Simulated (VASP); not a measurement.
# LaHg2 (P-3m1) in VASP: a series of runs

The runs below take LaHg2 through electric field gradients, with PBEsol.

Everything below comes from runs of VASP 6.6.1. Logs are shortened: lines on timing, memory, paths and dates and some standing lists are left out, and cuts for length are marked.

**1. The cell of the first run**

It takes space group P-3m1 (No. 164, trigonal). Conventional cell: a = 4.993 Å, b = 4.993 Å, c = 3.674 Å, α = 90.00°, β = 90.00°, γ = 120.00°. Within 4.4 Å of La (site symmetry -3m) lie 12 Hg at 3.32 to 3.52 Å and 2 La at 3.67 Å. Hg (site symmetry 3m) has 5 Hg at 2.91 to 3.67 Å and 6 La at 3.32 to 3.52 Å within 3.8 Å.

**2. Electric field gradients, PBEsol (26.44 Å³/atom)**

Contents of INCAR:

```
SYSTEM = LaHg2
PREC = Accurate
ENCUT = 520
EDIFF = 1E-8
ISMEAR = -1
SIGMA = 0.03
LREAL = .FALSE.
LASPH = .TRUE.
NELM = 100
ALGO = Normal
ISIF = 2
LWAVE = .FALSE.
LCHARG = .FALSE.
GGA = PS
LEFG = .TRUE.
NBANDS = 24
```

Contents of KPOINTS:

```
Automatic mesh
0
G
  10 10 11
  0 0 0
```

Contents of POSCAR:

```
LaHg2
1.0
    4.9928503818      0.0000000000      0.0000000000
   -2.4964251908      4.3239352678      0.0000000000
    0.0000000000      0.0000000000      3.6741728899
La Hg
1 2
Direct
    0.0000000000      0.0000000000      0.0000000000
    0.3333333333      0.6666666667      0.4500000000
    0.6666666667      0.3333333333      0.5500000000
```

Potentials or basis: VASP PAW PBE potentials, release 64 (La, Hg).

The run is started by

```bash
cat potpaw_PBE.64/La/POTCAR potpaw_PBE.64/Hg/POTCAR > POTCAR
mpirun -np 1 vasp_std > vasp.out
```

OUTCAR:

```text
SYSTEM = LaHg2
   PREC = Accurate
   ENCUT = 520
   EDIFF = 1E-8
   ISMEAR = -1
   LREAL = .FALSE.
   LASPH = .TRUE.
   NELM = 100
   ISIF = 2
   GGA = PS

 ion  position               nearest neighbor table
   1  0.000  0.000  0.000-   2 3.32   3 3.32   2 3.32   3 3.32   3 3.32   2 3.32   3 3.52   2 3.52
                             2 3.52   3 3.52   3 3.52   2 3.52
   2  0.333  0.667  0.450-   3 2.91   3 2.91   3 2.91   1 3.32   1 3.32   1 3.32   1 3.52   1 3.52
                             1 3.52
   3  0.667  0.333  0.550-   2 2.91   2 2.91   2 2.91   1 3.32   1 3.32   1 3.32   1 3.52   1 3.52
                             1 3.52

  LATTYP: Found a hexagonal cell.
 ALAT       =     4.9928503818
 C/A-ratio  =     0.7358868400

  Lattice vectors:

 A1 = (   4.9928503818,   0.0000000000,   0.0000000000)
 A2 = (  -2.4964251908,   4.3239352678,   0.0000000000)
 A3 = (   0.0000000000,   0.0000000000,   3.6741728899)

Analysis of symmetry for initial positions (statically):
=====================================================================
 Subroutine PRICEL returns:
 Original cell was already a primitive cell.

 Routine SETGRP: Setting up the symmetry group for a
 hexagonal supercell.

 Subroutine GETGRP returns: Found 12 space group operations
 (whereof 12 operations were pure point group operations)
 out of a pool of 24 trial point group operations.

The static configuration has the point symmetry D_3d.

Analysis of symmetry for dynamics (positions and initial velocities):
=====================================================================
 Subroutine PRICEL returns:
 Original cell was already a primitive cell.

 Routine SETGRP: Setting up the symmetry group for a
 hexagonal supercell.

 Subroutine GETGRP returns: Found 12 space group operations
 (whereof 12 operations were pure point group operations)
 out of a pool of 24 trial point group operations.

The dynamic configuration has the point symmetry D_3d.

 Subroutine INISYM returns: Found 12 space group operations
 (whereof 12 operations are pure point group operations),
 and found     1 'primitive' translations

----------------------------------------------------------------------------------------

                                     Primitive cell

  volume of cell :      79.3208

  direct lattice vectors                    reciprocal lattice vectors
     4.992850382  0.000000000  0.000000000     0.200286394  0.115635404  0.000000000
    -2.496425191  4.323935268  0.000000000     0.000000000  0.231270807  0.000000000
     0.000000000  0.000000000  3.674172890     0.000000000  0.000000000  0.272170099

  length of vectors
     4.992850382  4.992850382  3.674172890     0.231270807  0.231270807  0.272170099

  position of ions in fractional coordinates (direct lattice)
     0.000000000  0.000000000  0.000000000
     0.333333333  0.666666667  0.450000000
     0.666666667  0.333333333  0.550000000

  ion indices of the primitive-cell ions
   primitive index   ion index
                 1           1
                 2           2
                 3           3

----------------------------------------------------------------------------------------

 KPOINTS: Automatic mesh

Automatic generation of k-mesh.
 Grid dimensions read from file:
 generate k-points for:   10   10   11

 Generating k-lattice:

  Cartesian coordinates                     Fractional coordinates (reciprocal lattice)
     0.020028639  0.011563540  0.000000000     0.100000000 -0.000000000  0.000000000
     0.000000000  0.023127081  0.000000000     0.000000000  0.100000000  0.000000000
     0.000000000  0.000000000  0.024742736     0.000000000  0.000000000  0.090909091

  Length of vectors
     0.023127081  0.023127081  0.024742736

  Shift w.r.t. Gamma in fractional coordinates (k-lattice)
     0.000000000  0.000000000  0.000000000

 Subroutine IBZKPT returns following result:
 ===========================================

 Found    124 irreducible k-points:

 Following reciprocal coordinates:
            Coordinates               Weight
  0.000000  0.000000  0.000000      1.000000
  0.100000  0.000000  0.000000      6.000000
  0.200000  0.000000  0.000000      6.000000
  0.300000 -0.000000  0.000000      6.000000
  0.400000 -0.000000  0.000000      6.000000
  0.500000 -0.000000  0.000000      3.000000
[... 16 lines left out ...]
  0.000000  0.400000  0.090909      6.000000
  0.500000 -0.000000  0.090909      6.000000
 [... further k-points ...]
   k-points           NKPTS =    124   k-points in BZ     NKDIM =    124   number of bands    NBANDS=     24
   number of dos      NEDOS =    301   number of ions     NIONS =      3
   total plane-waves  NPLWV =  44800
   dimension x,y,z NGX =    40 NGY =   40 NGZ =   28
   dimension x,y,z NGXF=    80 NGYF=   80 NGZF=   56
   ions per type =               1   2
   NGX,Y,Z   is equivalent  to a cutoff of  13.32, 13.32, 12.67 a.u.
   NGXF,Y,Z  is equivalent  to a cutoff of  26.64, 26.64, 25.34 a.u.
 SYSTEM =  LaHg2
   PREC   = accura    normal or accurate (medium, high low for compatibility)
   ISTART =      0    job   : 0-new  1-cont  2-samecut
   ICHARG =      2    charge: 1-file 2-atom 10-const
   ISPIN  =      1    spin polarized calculation?
   LNONCOLLINEAR =      F non collinear calculations
   LSORBIT =      F    spin-orbit coupling
   LASPH  =      T    aspherical Exc in radial PAW
   ENCUT  =  520.0 eV  38.22 Ry    6.18 a.u.   9.28  9.28  6.83*2*pi/ulx,y,z
   NELM   =    100;   NELMIN=  2; NELMDL= -5     # of ELM steps
   EDIFF  = 0.1E-07   stopping-criterion for ELM
   LREAL  =      F    real-space projection
   EDIFFG = 0.1E-06   stopping-criterion for IOM
   NSW    =      0    number of steps for IOM
   IBRION =     -1    ionic relax: 0-MD 1-quasi-New 2-CG
   NFREE  =      0    steps in history (QN), initial steepest desc. (CG)
   ISIF   =      2    stress and relaxation
   ISYM   =      2    0-nonsym 1-usesym 2-fastsym
   POTIM  = 0.5000    time-step for ionic-motion
   TEBEG  =    0.0;   TEEND  =   0.0 temperature during run
   PSTRESS=    0.0 pullay stress
   NELECT =      35.0000    total number of electrons
   NUPDOWN=      -1.0000    fix difference up-down
   EMIN   =  10.00;   EMAX   =-10.00  energy-range for DOS
   EFERMI =   0.00;   METHOD = LEGACY
   ISMEAR =    -1;   SIGMA  =   0.03  broadening in eV -4-tet -1-fermi 0-gaus
   EFERMI_NEDOS =   21; number of points for ismear=-14 and -15
   IALGO  =     38    algorithm
   IMIX   =      4    mixing-type and parameters
     AMIX     =   0.40;   BMIX     =  1.00
     AMIX_MAG =   1.60;   BMIX_MAG =  1.00
  volume/ion in A,a.u.               =      26.44       178.43
  Fermi-wavevector in a.u.,A,eV,Ry     =   1.246336  2.355233 21.134650  1.553353
  Thomas-Fermi vector in A             =   2.380518
   LORBIT       =      0    0 simple, 1 ext, 2 COOP (PROOUT), +10 PAW based schemes
   GGA     = PS    functional components
   LHFCALC =     F    Hartree Fock is set to
   AEXX    =    0.0000 exact exchange contribution
   IVDW    =     0    specifies the selected vdW correction
   LEPSILON=     F    determine dielectric tensor
   LRPA    =     F    only Hartree local field effects (RPA)
 non-spin polarized calculation
  energy-cutoff  :      520.00
  volume of cell :       79.32
 maximum number of plane-waves:      2167
 NGX is ok and might be reduce to    40
   NGX = 19   NGY = 19   NGZ = 13

 number of electron      34.9999999 magnetization

 Free energy of the ion-electron system (eV)
  ---------------------------------------------------
  ext. energy  EPLUGINS =         0.00000000
  ---------------------------------------------------
  free energy    TOTEN  =        -8.16255704 eV

  energy without entropy =       -8.15497929  energy(sigma->0) =       -8.15876816

 E-fermi :   5.5717     XC(G=0): -10.7309

 val. band max:        5.5688712269   @ k =   0.1000   0.1000   0.0909
 cond. band min:       5.5854716274   @ k =   0.1000   0.1000   0.4545
 fundamental gap:      0.0166004006
 Fermi energy:         5.5717274274

 k-point     1 :       0.0000    0.0000    0.0000
  band No.  band energies     occupation
      1     -27.4911      2.00000
      2     -11.2054      2.00000
      3     -11.2054      2.00000
      4     -10.7757      2.00000
      5      -2.7763      2.00000
      6      -1.9981      2.00000
[... 637 lines left out ...]
     23       7.3621      0.00000
     24       7.4101      0.00000

 [... further k-points ...]

------------------------ aborting loop because EDIFF is reached ----------------------------------------

  FORCE on cell =-STRESS in cart. coord.  units (eV):
  Direction    XX          YY          ZZ          XY          YZ          ZX
  --------------------------------------------------------------------------------------
  -------------------------------------------------------------------------------------
  Total       -0.7343298     -0.7343298     -1.1833688     -0.0000000     -0.0000000      0.0000000
  in kB      -14.8325020    -14.8325020    -23.9025032     -0.0000000     -0.0000000      0.0000000
  external PRESSURE =     -17.8558358 kB  Pullay stress =       0.0000000 kB

 VOLUME and BASIS-vectors are now :
 -----------------------------------------------------------------------------
  energy-cutoff  :      520.00
  volume of cell :       79.32
      direct lattice vectors                 reciprocal lattice vectors
     4.992850382  0.000000000  0.000000000     0.200286394  0.115635404  0.000000000
    -2.496425191  4.323935268  0.000000000     0.000000000  0.231270807  0.000000000
     0.000000000  0.000000000  3.674172890     0.000000000  0.000000000  0.272170099

 POSITION                                       TOTAL-FORCE (eV/Angst)
 -----------------------------------------------------------------------------------
      0.00000      0.00000      0.00000        -0.000000      0.000000      0.000000
     -0.00000      2.88262      1.65338         0.000000     -0.000000      0.266154
      2.49643      1.44131      2.02080        -0.000000      0.000000     -0.266154
 -----------------------------------------------------------------------------------
    total drift:                                0.000000     -0.000000      0.000000

  FREE ENERGIE OF THE ION-ELECTRON SYSTEM (eV)
  ---------------------------------------------------
  free  energy   TOTEN  =        -8.1625570428 eV

  energy  without entropy=       -8.1549792853  energy(sigma->0) =       -8.15876816

 Electric field gradients (V/A^2)
---------------------------------------------------------------------
 ion       V_xx      V_yy      V_zz      V_xy      V_xz      V_yz
---------------------------------------------------------------------
   1     -36.303   -36.302    72.605     0.000     0.000    -0.000
   2    -132.394  -132.394   264.787    -0.000    -0.000     0.000
   3    -132.394  -132.394   264.787    -0.000    -0.000     0.000
---------------------------------------------------------------------

 Electric field gradients after diagonalization (V/A^2)
 (convention: |V_zz| > |V_xx| > |V_yy|)
----------------------------------------------------------------------
 ion       V_xx      V_yy      V_zz     asymmetry (V_yy - V_xx)/ V_zz
----------------------------------------------------------------------
   1     -36.303   -36.302    72.605       0.000
   2    -132.394  -132.394   264.787       0.000
   3    -132.394  -132.394   264.787       0.000
----------------------------------------------------------------------

           NMR quadrupolar parameters

 Cq : quadrupolar parameter    Cq=e*Q*V_zz/h
 eta: asymmetry parameters     (V_yy - V_xx)/ V_zz
 Q  : nuclear electric quadrupole moment in mb (millibarn)
----------------------------------------------------------------------
 ion       Cq(MHz)       eta       Q (mb)
----------------------------------------------------------------------
   1       0.176       0.000       1.000
   2       0.640       0.000       1.000
   3       0.640       0.000       1.000
----------------------------------------------------------------------
```

Run time: 11 min. Hardware: 1 thread of Intel Xeon 8259CL, shared host; peak memory 0.4 GiB.

Results:

- Free energy: -8.1626 eV
- Pressure: -1.8 GPa
- Largest force: 0.266 eV/Å
- Band gap on the k mesh: zero (an odd number of electrons rules out a gap without spin polarisation)
- Largest electric field gradient by atom: La +72.6; Hg +264.8 V/Å²

Forces on the atoms (eV/Å):
```
La   0.000  0.000  0.000
Hg   0.000  0.000  0.266
Hg   0.000  0.000 -0.266
```

Electric field gradients, principal values (V/Å²):
| atom | least | middle | greatest (by size) |
| --- | --- | --- | --- |
| 1 La | -36.302 | -36.303 | 72.605 |
| 2 Hg | -132.394 | -132.394 | 264.787 |
| 3 Hg | -132.394 | -132.394 | 264.787 |

Caveat: without QUAD_EFG the Cq values of the log hold for a quadrupole moment of 1 mb, not for the nuclei; the PAW data sets were made with another functional, which shifts forces and pressure a little; spin-orbit coupling is left out, which moves the levels of the heavy elements.

**3. Electric field gradients, PBEsol (27.48 Å³/atom)**

This run uses another cell than the first one, of 27.48 Å³/atom.

Contents of INCAR:

```
PREC = Accurate
ENCUT = 520
EDIFF = 1E-8
ISMEAR = -1
SIGMA = 0.03
LREAL = F
LASPH = T
NELM = 100
ALGO = Normal
ISIF = 2
LWAVE = F
LCHARG = F
GGA = PS
LEFG = T
NBANDS = 24
```

Contents of KPOINTS:

```
Automatic mesh
0
Gamma
  10 10 11
```

Contents of POSCAR:

```
LaHg2
1.0
    5.0572813641      0.0000000000      0.0000000000
   -2.5286406820      4.3797341353      0.0000000000
    0.0000000000      0.0000000000      3.7215868018
La Hg
1 2
Direct
    0.0000000000      0.0000000000      0.0000000000
    0.3333333333      0.6666666667      0.4500000000
    0.6666666667      0.3333333333      0.5500000000
```

Potentials or basis: VASP PAW PBE potentials, release 64 (La, Hg).

The run is started by

```bash
cat potpaw_PBE.64/La/POTCAR potpaw_PBE.64/Hg/POTCAR > POTCAR
mpirun -np 1 vasp_std > vasp.out
```

OUTCAR:

```text
PREC = Accurate
   ENCUT = 520
   EDIFF = 1E-8
   ISMEAR = -1
   LREAL = F
   LASPH = T
   NELM = 100
   ISIF = 2
   GGA = PS

 ion  position               nearest neighbor table
   1  0.000  0.000  0.000-   2 3.37   3 3.37   2 3.37   3 3.37   3 3.37   2 3.37   3 3.57   2 3.57
                             2 3.57   3 3.57   3 3.57   2 3.57
   2  0.333  0.667  0.450-   3 2.94   3 2.94   3 2.94   1 3.37   1 3.37   1 3.37   1 3.57   1 3.57
                             1 3.57
   3  0.667  0.333  0.550-   2 2.94   2 2.94   2 2.94   1 3.37   1 3.37   1 3.37   1 3.57   1 3.57
                             1 3.57

  LATTYP: Found a hexagonal cell.
[... 876 lines left out ...]
---------------------------------------------------------------------
 ion       V_xx      V_yy      V_zz      V_xy      V_xz      V_yz
---------------------------------------------------------------------
   1     -29.834   -29.834    59.667     0.000     0.000    -0.000
   2    -125.081  -125.081   250.162    -0.000    -0.000     0.000
   3    -125.081  -125.081   250.162    -0.000    -0.000     0.000
---------------------------------------------------------------------

 Electric field gradients after diagonalization (V/A^2)
 (convention: |V_zz| > |V_xx| > |V_yy|)
----------------------------------------------------------------------
 ion       V_xx      V_yy      V_zz     asymmetry (V_yy - V_xx)/ V_zz
----------------------------------------------------------------------
   1     -29.834   -29.833    59.667       0.000
   2    -125.082  -125.081   250.162       0.000
   3    -125.082  -125.081   250.162       0.000
----------------------------------------------------------------------

           NMR quadrupolar parameters

 Cq : quadrupolar parameter    Cq=e*Q*V_zz/h
 eta: asymmetry parameters     (V_yy - V_xx)/ V_zz
 Q  : nuclear electric quadrupole moment in mb (millibarn)
----------------------------------------------------------------------
 ion       Cq(MHz)       eta       Q (mb)
----------------------------------------------------------------------
   1       0.144       0.000       1.000
   2       0.605       0.000       1.000
   3       0.605       0.000       1.000
----------------------------------------------------------------------
```

OSZICAR:

```text
N       E                     dE             d eps       ncg     rms          rms(c)
DAV:   1     0.313639451222E+03    0.31364E+03   -0.14505E+04  6160   0.201E+03
DAV:   2     0.380953260074E+02   -0.27554E+03   -0.24294E+03  7024   0.333E+02
[... 11 lines left out ...]
DAV:  14    -0.810853744026E+01   -0.72555E-05   -0.14099E-04  8616   0.564E-02    0.409E-03
DAV:  15    -0.810853815508E+01   -0.71482E-06   -0.13513E-05  8768   0.252E-02    0.289E-03
DAV:  16    -0.810853829414E+01   -0.13906E-06   -0.17272E-06  9104   0.734E-03    0.875E-04
DAV:  17    -0.810853823240E+01    0.61738E-07   -0.16406E-07  8768   0.300E-03    0.103E-03
DAV:  18    -0.810853819275E+01    0.39649E-07   -0.17116E-07  7976   0.231E-03    0.140E-04
DAV:  19    -0.810853819323E+01   -0.47157E-09   -0.78198E-09  5664   0.742E-04
   1 F= -.81085382E+01 E0= -.81045917E+01  d E =-.789308E-02
```

Wall time 10 min (1 thread of Intel Xeon 8259CL, shared host); peak memory 0.41 GiB.

Results:

| Property | Result |
| --- | --- |
| Free energy | -8.1085 eV |
| Pressure | -3.8 GPa |
| Largest force | 0.244 eV/Å |
| Band gap on the k mesh | zero (an odd number of electrons rules out a gap without spin polarisation) |
| Largest electric field gradient by atom | La +59.7; Hg +250.2 V/Å² |

Forces in eV/Å, atoms in the order of the input:
```
La   0.000  0.000  0.000
Hg   0.000  0.000  0.244
Hg   0.000  0.000 -0.244
```

Electric field gradients, principal values (V/Å²):
| atom | least | middle | greatest (by size) |
| --- | --- | --- | --- |
| 1 La | -29.833 | -29.834 | 59.667 |
| 2 Hg | -125.081 | -125.082 | 250.162 |
| 3 Hg | -125.081 | -125.082 | 250.162 |

Caveat: the cell stands under tension; without QUAD_EFG the Cq values of the log hold for a quadrupole moment of 1 mb, not for the nuclei; the PAW data sets were made with another functional, which shifts forces and pressure a little; spin-orbit coupling is left out, which moves the levels of the heavy elements.

(Part 1 of 2 ends here.)
